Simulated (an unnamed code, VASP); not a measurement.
# RbBr: VASP beside the unnamed code

Wanted: the spread between two codes on one cell, functional and k mesh. The cell is taken from a series of runs on this material, whose earlier steps may have relaxed, scaled, displaced or heated it; both programs get it as it stands.

Program: the unnamed code. Level of theory: plane waves, with VASP 6.6.1 beside it; PBE0. Results are calculated unless marked as measured.

**1. Set-up**

The structure is cubic, space group Fm-3m (No. 225). Conventional cell: a = 6.854 Å, b = 6.854 Å, c = 6.854 Å, α = 90.00°, β = 90.00°, γ = 90.00°. Rb has 6 Br at 3.43 Å nearest. Nearest to Br lie 6 Rb at 3.43 Å. Farther neighbours and most contacts between anions are not listed.

Coordinates:

```
Rb Br
1.0
     0.00000    3.42700    3.42700
     3.42700    0.00000    3.42700
     3.42700    3.42700    0.00000
Rb Br
1 1
Cartesian
  0.0000 0.0000 0.0000
  3.4270 3.4270 3.4270
```

**2. VASP: single point, PBE0**

A single point takes one fixed geometry, so differences don't come from the geometry; what else differs is listed under the comparison.

Lines of VASP's logs that name or quote its potential files are left out.

The run reads the wave functions of an earlier VASP run, which isn't shown here.

INCAR reads:

```
SYSTEM = RbBr
PREC = Accurate
ENCUT = 400
EDIFF = 1E-06
NELM = 100
ISMEAR = 0
SIGMA = 0.01
LREAL = .FALSE.
ALGO = Normal
LHFCALC = .TRUE.
AEXX = 0.25
GGA = PE
LASPH = .TRUE.
NBANDS = 14
PRECFOCK = Fast
LORBIT = 11
LWAVE = .FALSE.
LCHARG = .FALSE.
KPAR = 8
ISIF = 2
```

POSCAR reads:

```
RbBr
1.0
    0.0000000000      3.4270000000      3.4270000000
    3.4270000000      0.0000000000      3.4270000000
    3.4270000000      3.4270000000      0.0000000000
Rb Br
1 1
Direct
    0.0000000000      0.0000000000      0.0000000000
    0.5000000000      0.5000000000      0.5000000000
```

KPOINTS reads:

```
Automatic mesh
0
Gamma
4 4 4
0 0 0
```

The projector-augmented-wave data sets are Rb_sv and Br (PBE family, release 64).

Launch:

```sh
$ mpirun -np 8 vasp_std
```

Numbers of over 12 decimals in the logs are rounded to 6 here.

The log of the run:

```text
[banner, memory and clock lines left out]
running    8 mpi-ranks, on    1 nodes
 distrk:  each k-point on    1 cores,    8 groups
 distr:  one band on    1 cores,    1 groups

 POSCAR found type information on POSCAR RbBr
 POSCAR found :  2 types and       2 ions
|                                                                             |
|           W    W    AA    RRRRR   N    N  II  N    N   GGGG   !!!           |
|           W    W   A  A   R    R  NN   N  II  NN   N  G    G  !!!           |
|           W    W  A    A  R    R  N N  N  II  N N  N  G       !!!           |
|           W WW W  AAAAAA  RRRRR   N  N N  II  N  N N  G  GGG   !            |
|           WW  WW  A    A  R   R   N   NN  II  N   NN  G    G                |
|           W    W  A    A  R    R  N    N  II  N    N   GGGG   !!!           |
|                                                                             |
|     For optimal performance we recommend to set                             |
|       NCORE = 2 up to number-of-cores-per-socket                            |
|     NCORE specifies how many cores store one orbital (NPAR=cpu/NCORE).      |
|     This setting can greatly improve the performance of VASP for DFT.       |
|     The default, NCORE=1 might be grossly inefficient on modern             |
|     multi-core architectures or massively parallel machines. Do your        |
|     Unfortunately you need to use the default for GW and RPA                |
|     calculations (for HF NCORE is supported but not extensively tested      |
|     yet).                                                                   |
|                                                                             |

 LDA part: xc-table for (Slater+PW92), standard interpolation
 found WAVECAR, reading the header
 POSCAR, INCAR and KPOINTS ok, starting setup
 FFT: planning ... GRIDC
 FFT: planning ... GRID_SOFT
 FFT: planning ... GRID
 reading WAVECAR
 the WAVECAR file was read successfully
 initial charge from wavefunction
 entering main loop
       N       E                     dE             d eps       ncg     rms          rms(c)
DAV:   1    -0.758198630375E+01   -0.75820E+01   -0.14579E-01   236   0.348E+00    0.902E-01
DAV:   2    -0.758466830568E+01   -0.26820E-02   -0.65435E-03   306   0.552E-01    0.580E-01
DAV:   3    -0.758457788289E+01    0.90423E-04   -0.64590E-04   342   0.131E-01    0.354E-01
DAV:   4    -0.758454467220E+01    0.33211E-04   -0.10107E-04   304   0.660E-02    0.214E-01
DAV:   5    -0.758454428452E+01    0.38768E-06   -0.31695E-05   304   0.402E-02    0.132E-01
DAV:   6    -0.758454624329E+01   -0.19588E-05   -0.80758E-06   298   0.228E-02    0.806E-02
DAV:   7    -0.758454746507E+01   -0.12218E-05   -0.27542E-06   272   0.141E-02    0.493E-02
DAV:   8    -0.758454817132E+01   -0.70625E-06   -0.10364E-06   196   0.912E-03
   1 F= -.75845482E+01 E0= -.75845482E+01  d E =-.987519E-61
```

Hardware: 8 MPI ranks of Intel Xeon Platinum 8259CL at 2.50GHz (Skylake/Cascade Lake), shared host.

Parts of OUTCAR (step 2):

```text
ion  position               nearest neighbor table
   1  0.000  0.000  0.000-   2 3.43   2 3.43   2 3.43   2 3.43   2 3.43   2 3.43
   2  0.500  0.500  0.500-   1 3.43   1 3.43   1 3.43   1 3.43   1 3.43   1 3.43

  LATTYP: Found a face centered cubic cell.
 ALAT       =     6.8540000000

 Subroutine GETGRP returns: Found 48 space group operations
 (whereof 48 operations were pure point group operations)

The static configuration has the point symmetry O_h .

 Found      8 irreducible k-points:

   k-points           NKPTS =      8   k-points in BZ     NKDIM =     64   number of bands    NBANDS=     14

   dimension x,y,z NGX =    32 NGY =   32 NGZ =   32
   dimension x,y,z NGXF=    64 NGYF=   64 NGZF=   64

   ENCUT  =  400.0 eV  29.40 Ry    5.42 a.u.   7.90  7.90  7.90*2*pi/ulx,y,z

   NELECT =      16.0000    total number of electrons

 k-points in reciprocal lattice and weights: Automatic mesh
   0.00000000  0.00000000  0.00000000       0.016
   0.25000000  0.00000000  0.00000000       0.125
   0.50000000  0.00000000  0.00000000       0.062
   0.25000000  0.25000000  0.00000000       0.094
   0.50000000  0.25000000  0.00000000       0.375
  -0.25000000  0.25000000  0.00000000       0.188
   0.50000000  0.50000000  0.00000000       0.047
  -0.25000000  0.50000000  0.25000000       0.094

  exchange ACFDT corr.  =         0.00000000  see jH, gK, PRB 81, 115126

 average (electrostatic) potential at core
       1 -33.8147       2 -60.7232

 E-fermi :  -2.9077

 k-point     1 :       0.0000    0.0000    0.0000
  band No.  band energies     occupation
    ...
      4     -12.0407      2.00000
      5     -12.0407      2.00000
      6      -3.0227      2.00000
      7      -3.0227      2.00000
      8      -3.0227      2.00000
      9       3.2307      0.00000
     10       6.2862      0.00000
     11       6.2862      0.00000
     12       6.2862      0.00000
     13       7.2624      0.00000
    ...

 k-point     2 :       0.2500    0.0000    0.0000
  band No.  band energies     occupation
    ...
      4     -12.0429      2.00000
      5     -12.0100      2.00000
      6      -3.6028      2.00000
      7      -3.2182      2.00000
      8      -3.2182      2.00000
      9       4.5252      0.00000
     10       6.1010      0.00000
     11       7.0468      0.00000
     12       7.0468      0.00000
     13       8.1753      0.00000
    ...

 k-point     3 :       0.5000    0.0000    0.0000
  band No.  band energies     occupation
    ...
      4     -12.0451      2.00000
      5     -11.9796      2.00000
      6      -4.0671      2.00000
      7      -3.4000      2.00000
      8      -3.4000      2.00000
      9       5.6771      0.00000
     10       6.7186      0.00000
     11       8.6709      0.00000
     12       8.6709      0.00000
     13       9.1956      0.00000
    ...

  Total        0.3432472      0.3432472      0.3432472     -0.0000000     -0.0000000      0.0000000
  in kB        6.8319601      6.8319601      6.8319601     -0.0000000     -0.0000000      0.0000000
  external PRESSURE =       6.8319601 kB  Pullay stress =       0.0000000 kB

  energy-cutoff  :      400.00
  volume of cell :       80.50
      direct lattice vectors                 reciprocal lattice vectors
     0.000000000  3.427000000  3.427000000    -0.145900204  0.145900204  0.145900204
     3.427000000  0.000000000  3.427000000     0.145900204 -0.145900204  0.145900204
     3.427000000  3.427000000  0.000000000     0.145900204  0.145900204 -0.145900204

 POSITION                                       TOTAL-FORCE (eV/Angst)
 -----------------------------------------------------------------------------------
      0.00000      0.00000      0.00000        -0.000000     -0.000000     -0.000000
      3.42700      3.42700      3.42700         0.000000      0.000000      0.000000
 -----------------------------------------------------------------------------------
    total drift:                               -0.000000     -0.000000      0.000000

  FREE ENERGIE OF THE ION-ELECTRON SYSTEM (eV)
  ---------------------------------------------------
  free  energy   TOTEN  =        -7.5845481713 eV

  energy  without entropy=       -7.5845481713  energy(sigma->0) =       -7.58454817

 total charge
# of ion       s       p       d       tot
------------------------------------------
    1        1.942   5.416   0.019   7.376
    2        1.593   3.336   0.001   4.930
--------------------------------------------------
tot          3.534   8.752   0.020  12.306

[... 3 further parts left out ...]
```

The k-mesh is coarse for unscreened exact exchange, which converges slowly with it.

**3. The unnamed code: single point, PBE0**

The unnamed code runs on its PAW soft_1 files.

The same cell, functional and mesh now go to the unnamed code, which takes its cutoff from its data sets.

input.yaml reads:

```yaml
crystal:
  lattice:
    - [0.0, 3.427, 3.427]
    - [3.427, 0.0, 3.427]
    - [3.427, 3.427, 0.0]
  atoms:
    - { symbol: Rb, position: [0.0, 0.0, 0.0] }
    - { symbol: Br, position: [0.5, 0.5, 0.5] }
kpoints:
  mp_grid: { grid: [4, 4, 4] }
  band_path:
    path:
      - [0.0, 0.0, 0.0]
      - [0.5, 0.0, 0.5]
      - [0.625, 0.25, 0.625]
      - [0.375, 0.375, 0.75]
      - [0.5, 0.5, 0.5]
      - [0.5, 0.25, 0.75]
    npoints: 1
hamiltonian:
  xc: pbe0
  pseudopotentials: { kind: paw, paw: { folder: soft_1 } }
scf:
  occupations: { method: fixed }
  n_extra_bands: 4
output:
  eigenvalues: true
```

Launch:

```sh
$ dft run input.yaml --threads 24 --pin off --max-ram 82944MiB --backend cuda --events-out ev --progress --plain --runs-dir out --devices 1 --max-vram 78GiB
```

The log of the run:

```text
scf.n_extra_bands = 4 over 8 filled bands (N_el = 16.0): the run solves 12 bands
GPUs: using 1 of 1 available (devices: 1).
Engine: dft, aarch64-unknown-linux-gnu
Pseudopotentials: kind: paw
Pseudopotential: Rb, paw, valence charge 9, recommended cutoff 420 eV (normal), soft_1/Rb.paw
Pseudopotential: Br, paw, valence charge 7, recommended cutoff 420 eV (normal), soft_1/Br.paw
Functional definition: PBE0
  parameter a = 0.25
  parameter kappa = 0.804
  parameter beta = 0.066725
  exchange = (1 - a)*pbe_x(kappa = kappa, mu = beta*pi^2/3) + a*exact_x
  correlation = pbe_c(beta = beta)
davidson cushion auto → on  (no smearing: the cushion is to keep the highest requested band from converging to the state above it; pin scf.eigensolver.cushion to override)
device memory: the entry about to start is reckoned to put 2.3 GiB on a device that reports 176.1 GiB free (of which the cap on the GPU budget leaves the run 78.0 GiB)
GPU FFT provider: cuFFT
GPU libraries: cuBLAS 13.8.1, cuFFT 12.4.0, cuSOLVER 12.3.2
GPU matrix products: emulated (plane waves: as basis.precision tells), large ones in fixed point in workspaces of 1.00 GiB
Crystal: 2 atoms, lattice volume = 80.496 Å³
Basis set: ecut = 420 eV, 1591 PW (Γ)
Bands: 12, of which v1, the nominal top of the filled ones, is band 8 counted from 1 (7 counted from 0)
Symmetry: 48 space group operations
Space group: Fm-3m (ITA 225), of the structure as read, at distance tolerance 4.3e-5 Å
k-points: 8 of 64
Non-local potential: Rb, projectors of the file, l = 0: 3, l = 1: 2, l = 2: 2
Non-local potential: Br, projectors of the file, l = 0: 2, l = 1: 2, l = 2: 2
PAW form: soft (Blöchl's): semilocal exchange-correlation on the pseudo side does not see the compensation charge
PAW frozen core: Rb, regenerated for the run's functional, and the local potential with it (the file was generated under x = pbe(κ = 0.804, μ = 0.219515), c = pbe(β = 0.066725))
PAW frozen core: Br, regenerated for the run's functional, and the local potential with it (the file was generated under x = pbe(κ = 0.804, μ = 0.219515), c = pbe(β = 0.066725))
PAW one-centre angular grid: Rb, 110 points (default); XC on 64 Gauss nodes
PAW one-centre angular grid: Br, 110 points (default); XC on 64 Gauss nodes
Initial density: superposition of atomic densities (chi_scale 0.1, normalization cell, long waves kept (reshape's long-wave potential 0.00 eV rms))
Initial wavefunctions: pseudopotential atomic-orbital guess
GPU buffer pool allocated for 46656 grid points (all kernels)
GPU transforms: local potential and band sums: pruned to the plane-wave sphere, on 36×36×36
Functional: x = pbe(κ = 0.804, μ = 0.219515), c = pbe(β = 0.066725), warm-up for x = 0.75 pbe(κ = 0.804, μ = 0.219515) + 0.25 exact, c = pbe(β = 0.066725)
SCF iter   1: F=—  HF=-6054.591191 eV  |F-HF|=—  |Δ(HF+E_count)|=         —  Δρ=2.81e-2  dr2=1.27e0  ethr=1.00e-1  ⟨swp⟩=6.5  Hψ=347  notcnv=0
preconditioner: auto → none  [insulator: Δε(μ)=3.291 eV  Ē_g=13.368 eV  n_scr=14 (ndim 8)  ℏωp=15.5 eV  f_vac=0.000]
iter 2 solved again at ethr=4.86e-4 eV; its pass at ethr=7.97e-3 eV (dr2=7.78e-2 eV) is discarded
SCF iter   2: F=—  HF=-6054.080076 eV  |F-HF|=—  |Δ(HF+E_count)|=   5.11e-1  Δρ=7.29e-3  dr2=7.80e-2  ethr=4.86e-4  ⟨swp⟩=3.1  Hψ=526  notcnv=0  defer=1
SCF iter   3: F=—  HF=-6054.072938 eV  |F-HF|=—  |Δ(HF+E_count)|=   7.14e-3  Δρ=3.04e-3  dr2=9.01e-3  ethr=4.86e-4  ⟨swp⟩=2.9  Hψ=235  notcnv=0
SCF iter   4: F=-6054.079702 eV  HF=-6054.078800 eV  |F-HF|=9.02e-4  |Δ(HF+E_count)|=   5.86e-3  Δρ=1.15e-3  dr2=1.40e-3  ethr=5.63e-5  ⟨swp⟩=3.6  Hψ=270  notcnv=0
SCF 1 stopped early in 4 iterations: F = -6054.079702 eV  dr2 = 1.40e-3
  greatest PAW one-centre occupation: 0.973 electrons in one spin orbital (limit 2), on the Rb atom at site 0 (counted from 0), in its partial waves of l = 0
device memory: the entry about to start is reckoned to put 3.0 GiB on a device that reports 176.1 GiB free (of which the cap on the GPU budget leaves the run 78.0 GiB)
GPU FFT provider: cuFFT
GPU libraries: cuBLAS 13.8.1, cuFFT 12.4.0, cuSOLVER 12.3.2
GPU matrix products: emulated (plane waves: as basis.precision tells), large ones in fixed point in workspaces of 1.00 GiB
Initial density: handed on by an earlier stage of this run
Initial wavefunctions: those handed on with the density
GPU buffer pool allocated for 46656 grid points (all kernels)
GPU transforms: local potential and band sums: pruned to the plane-wave sphere, on 36×36×36
Functional: x = 0.75 pbe(κ = 0.804, μ = 0.219515) + 0.25 exact, c = pbe(β = 0.066725)
Exchange kernel: α = 0.2500, full range, Wigner–Seitz truncation, v(0) = 10340.6298 eV·Å³, q-mesh 4×4×4, nearest image of the exchange supercell L = 19.39 Å, pair-density grid 18×18×18, without the augmentation charges, whose exchange is taken in its separable form by FFT convolution over the k-point mesh (sized by the pseudopotential files, 27×27×27 at the most), smooth part of the exact exchange by density-matrix convolution in up to 1.52 GiB of GPU memory as planned if the GPU has room (build and FFT work areas not counted)
Frozen-core exchange: fock
SCF iter   1: F=—  HF=-6058.333102 eV  |F-HF|=—  |Δ(HF+E_count)|=         —  Δρ=2.91e-3  dr2=7.44e-3  ethr=8.72e-5  ⟨swp⟩=5.1  Hψ=377  notcnv=0
preconditioner: auto → none  [insulator: Δε(μ)=6.206 eV  Ē_g=15.746 eV  n_scr=14 (ndim 8)  ℏωp=15.5 eV  f_vac=0.057]
SCF iter   2: F=—  HF=-6058.333025 eV  |F-HF|=—  |Δ(HF+E_count)|=   7.73e-5  Δρ=1.11e-3  dr2=1.07e-3  ethr=4.23e-5  ⟨swp⟩=3.6  Hψ=260  notcnv=0
SCF iter   3: F=—  HF=-6058.335622 eV  |F-HF|=—  |Δ(HF+E_count)|=   2.60e-3  Δρ=2.36e-4  dr2=7.35e-5  ethr=4.64e-6  ⟨swp⟩=3.9  Hψ=301  notcnv=0
SCF iter   4: F=—  HF=-6058.335607 eV  |F-HF|=—  |Δ(HF+E_count)|=   1.53e-5  Δρ=5.10e-5  dr2=7.20e-6  ethr=3.22e-7  ⟨swp⟩=3.5  Hψ=276  notcnv=0  defer=1
SCF iter   5: F=-6058.335650 eV  HF=-6058.335650 eV  |F-HF|=3.10e-7  |Δ(HF+E_count)|=   4.35e-5  Δρ=2.60e-5  dr2=1.03e-6  ethr=9.83e-9  ⟨swp⟩=4.8  Hψ=350  notcnv=0  defer=2
SCF 2 stopped early in 5 iterations: F = -6058.335650 eV  dr2 = 1.03e-6
hybrid outer 1: dexx = +3.169e-3 eV, tail = 7.55e-6 eV
GPU FFT provider: cuFFT
GPU libraries: cuBLAS 13.8.1, cuFFT 12.4.0, cuSOLVER 12.3.2
GPU matrix products: emulated (plane waves: as basis.precision tells), large ones in fixed point in workspaces of 1.00 GiB
GPU buffer pool allocated for 46656 grid points (all kernels)
GPU transforms: local potential and band sums: pruned to the plane-wave sphere, on 36×36×36
Exchange kernel: α = 0.2500, full range, Wigner–Seitz truncation, v(0) = 10340.6298 eV·Å³, q-mesh 4×4×4, nearest image of the exchange supercell L = 19.39 Å, pair-density grid 18×18×18, without the augmentation charges, whose exchange is taken in its separable form by FFT convolution over the k-point mesh (sized by the pseudopotential files, 27×27×27 at the most), smooth part of the exact exchange by density-matrix convolution in up to 1.52 GiB of GPU memory as planned if the GPU has room (build and FFT work areas not counted)
Frozen-core exchange: fock
SCF iter   1: F=—  HF=-6058.335790 eV  |F-HF|=—  |Δ(HF+E_count)|=         —  Δρ=1.95e-5  dr2=1.25e-7  ethr=2.36e-7  ⟨swp⟩=3.4  Hψ=263  notcnv=0
preconditioner: auto → none  [insulator: Δε(μ)=6.237 eV  Ē_g=15.760 eV  n_scr=14 (ndim 8)  ℏωp=15.5 eV  f_vac=0.087]
SCF iter   2: F=-6058.335790 eV  HF=-6058.335790 eV  |F-HF|=5.59e-9  |Δ(HF+E_count)|=   9.72e-9  Δρ=7.79e-6  dr2=1.77e-8  ethr=7.57e-10  ⟨swp⟩=3.8  Hψ=320  notcnv=0  defer=1
SCF 3 converged in 2 iterations: F = -6058.335790 eV  dr2 = 1.77e-8
hybrid outer 2: dexx = +1.067e-7 eV, tail = 4.18e-8 eV, Δε = 2.04e-3 eV (about 1.54e-4 eV left of the loop's levels)
device memory: the entry about to start is reckoned to put 0.4 GiB on a device that reports 176.1 GiB free (of which the cap on the GPU budget leaves the run 78.0 GiB)
NSCF: frozen V_eff on 6 k-points
hybrid SCF converged: 2 outer / 7 inner (+4 warm-up), last move |dexx| = 1.07e-7 eV, tail = 4.18e-8 eV
Stability not checked: this state was not tested for a lower state beside it, because the functional holds exact exchange (a hybrid, or Hartree-Fock), whose exchange loop this test does not read (fock_operator; see scf.lower_state_search)
Free energy (F): -6058.335790 eV
Frozen-core exchange: fock
Harris-Foulkes:  -6058.335790 eV  (|F-HF|=5.59e-9)
Internal energy: -6058.335790 eV  (E = F + TS)
E sigma→0 (E₀):  -6058.335790 eV
Fermi energy:    -0.001849 eV
--- Per-component energies (eV) ---
  E_band       = -135.731257
  E_kinetic    = 313.942065
  E_local      = -780.706947  (includes V_loc(G=0)·N_el)
  E_nonlocal   = 237.780246
  E_hartree    = 203.902198
  E_xc         = -247.764347
  E_vxc        = -185.321279  (∫ρ·V_xc dr)
  E_exx        = -39.921023  (= α·E_x^exact, valence–valence)
  E_paw        = -4974.530103  (= ΣΔE_a)
  E_vpaw       = -49.388789  (= ΣTr[D̂ρ^β])
  E_aug_tail   = -0.000018  (compensation charges beyond the density's cutoff)
  E_ewald      = -770.339449
  E_core_change = -0.698412  (= ΣΔE_core)
  E_smearing   = -0.000000  (= −TS)
  E_closure    = 0.000000  (closes the sum)
  Σ components = -6058.335790   (vs F -6058.335790, Δ=0.00e0)
--- Band table (eV; the first three rows and the last of 8) ---
  k-point 0: bands = [... 4 lower, -9.0424, -0.0018, -0.0018, -0.0018, 6.2354, 9.2888, 9.2888, 9.2888]
  k-point 1: bands = [... 4 lower, -9.0109, -0.5852, -0.1984, -0.1984, 7.5343, 9.1038, 10.0485, 10.0485]
  k-point 2: bands = [... 4 lower, -8.9797, -1.0517, -0.3813, -0.3813, 8.6859, 9.7281, 11.6753, 11.6753]
  k-point 7: bands = [... 4 lower, -9.0170, -0.5281, -0.3797, -0.3797, 9.0184, 9.0184, 10.3339, 10.7700]
```

Elapsed: 2.5 s, on 1 × NVIDIA GB200 (shared by up to 2 runs) with 24 threads of Arm Neoverse V2, shared host; peak memory 1.1 GiB.

The column dr2 measures how far the density is from self-consistency, as an energy; F and HF (Harris–Foulkes) agree once it is small.

**4. Side by side**

Known differences besides the potentials themselves: exact exchange at q = 0 is treated differently, which shows on coarse meshes; VASP keeps PBE cores, the unnamed code makes them for the functional; fixed occupations in the unnamed code, narrow Gaussian smearing in VASP; the cutoff is 420 eV in the unnamed code and 400 eV in VASP; VASP takes a coarser grid for exact exchange (PRECFOCK = Fast). Total energies have different zeros and are not compared.

Compared:

```tsv
quantity	unnamed code	VASP	difference
gap on the k mesh (eV)	6.237	6.253	-0.016
```

A gap on the mesh is an upper bound, since the band edges may lie between its points.

**5. What came out**

| Property | Result |
| --- | --- |
| difference in gap on the k mesh (single point, PBE0) | -0.016 eV |

**Reading.** The difference in gap on the k mesh is -0.016 eV (single point, PBE0), within the 0.08 eV picked in this series as the mark of a large difference. How closely two codes agree says nothing of how well the functional describes the real material.

[Lines on the potential files, build, host, timing and source positions are cut from VASP's logs without a mark.]

[Logs are printed without paths, hosts, clocks, repeated set-up lines and the standing remarks that a program may print on its own settings, such as how far it seeks lower states.]

[Hosts, paths, dates, database ids (printed as entryN), source tags and the programs' standing remarks are cut or masked in the printed files.]

[VASP runs that did not converge can be left out without a line of their own.]
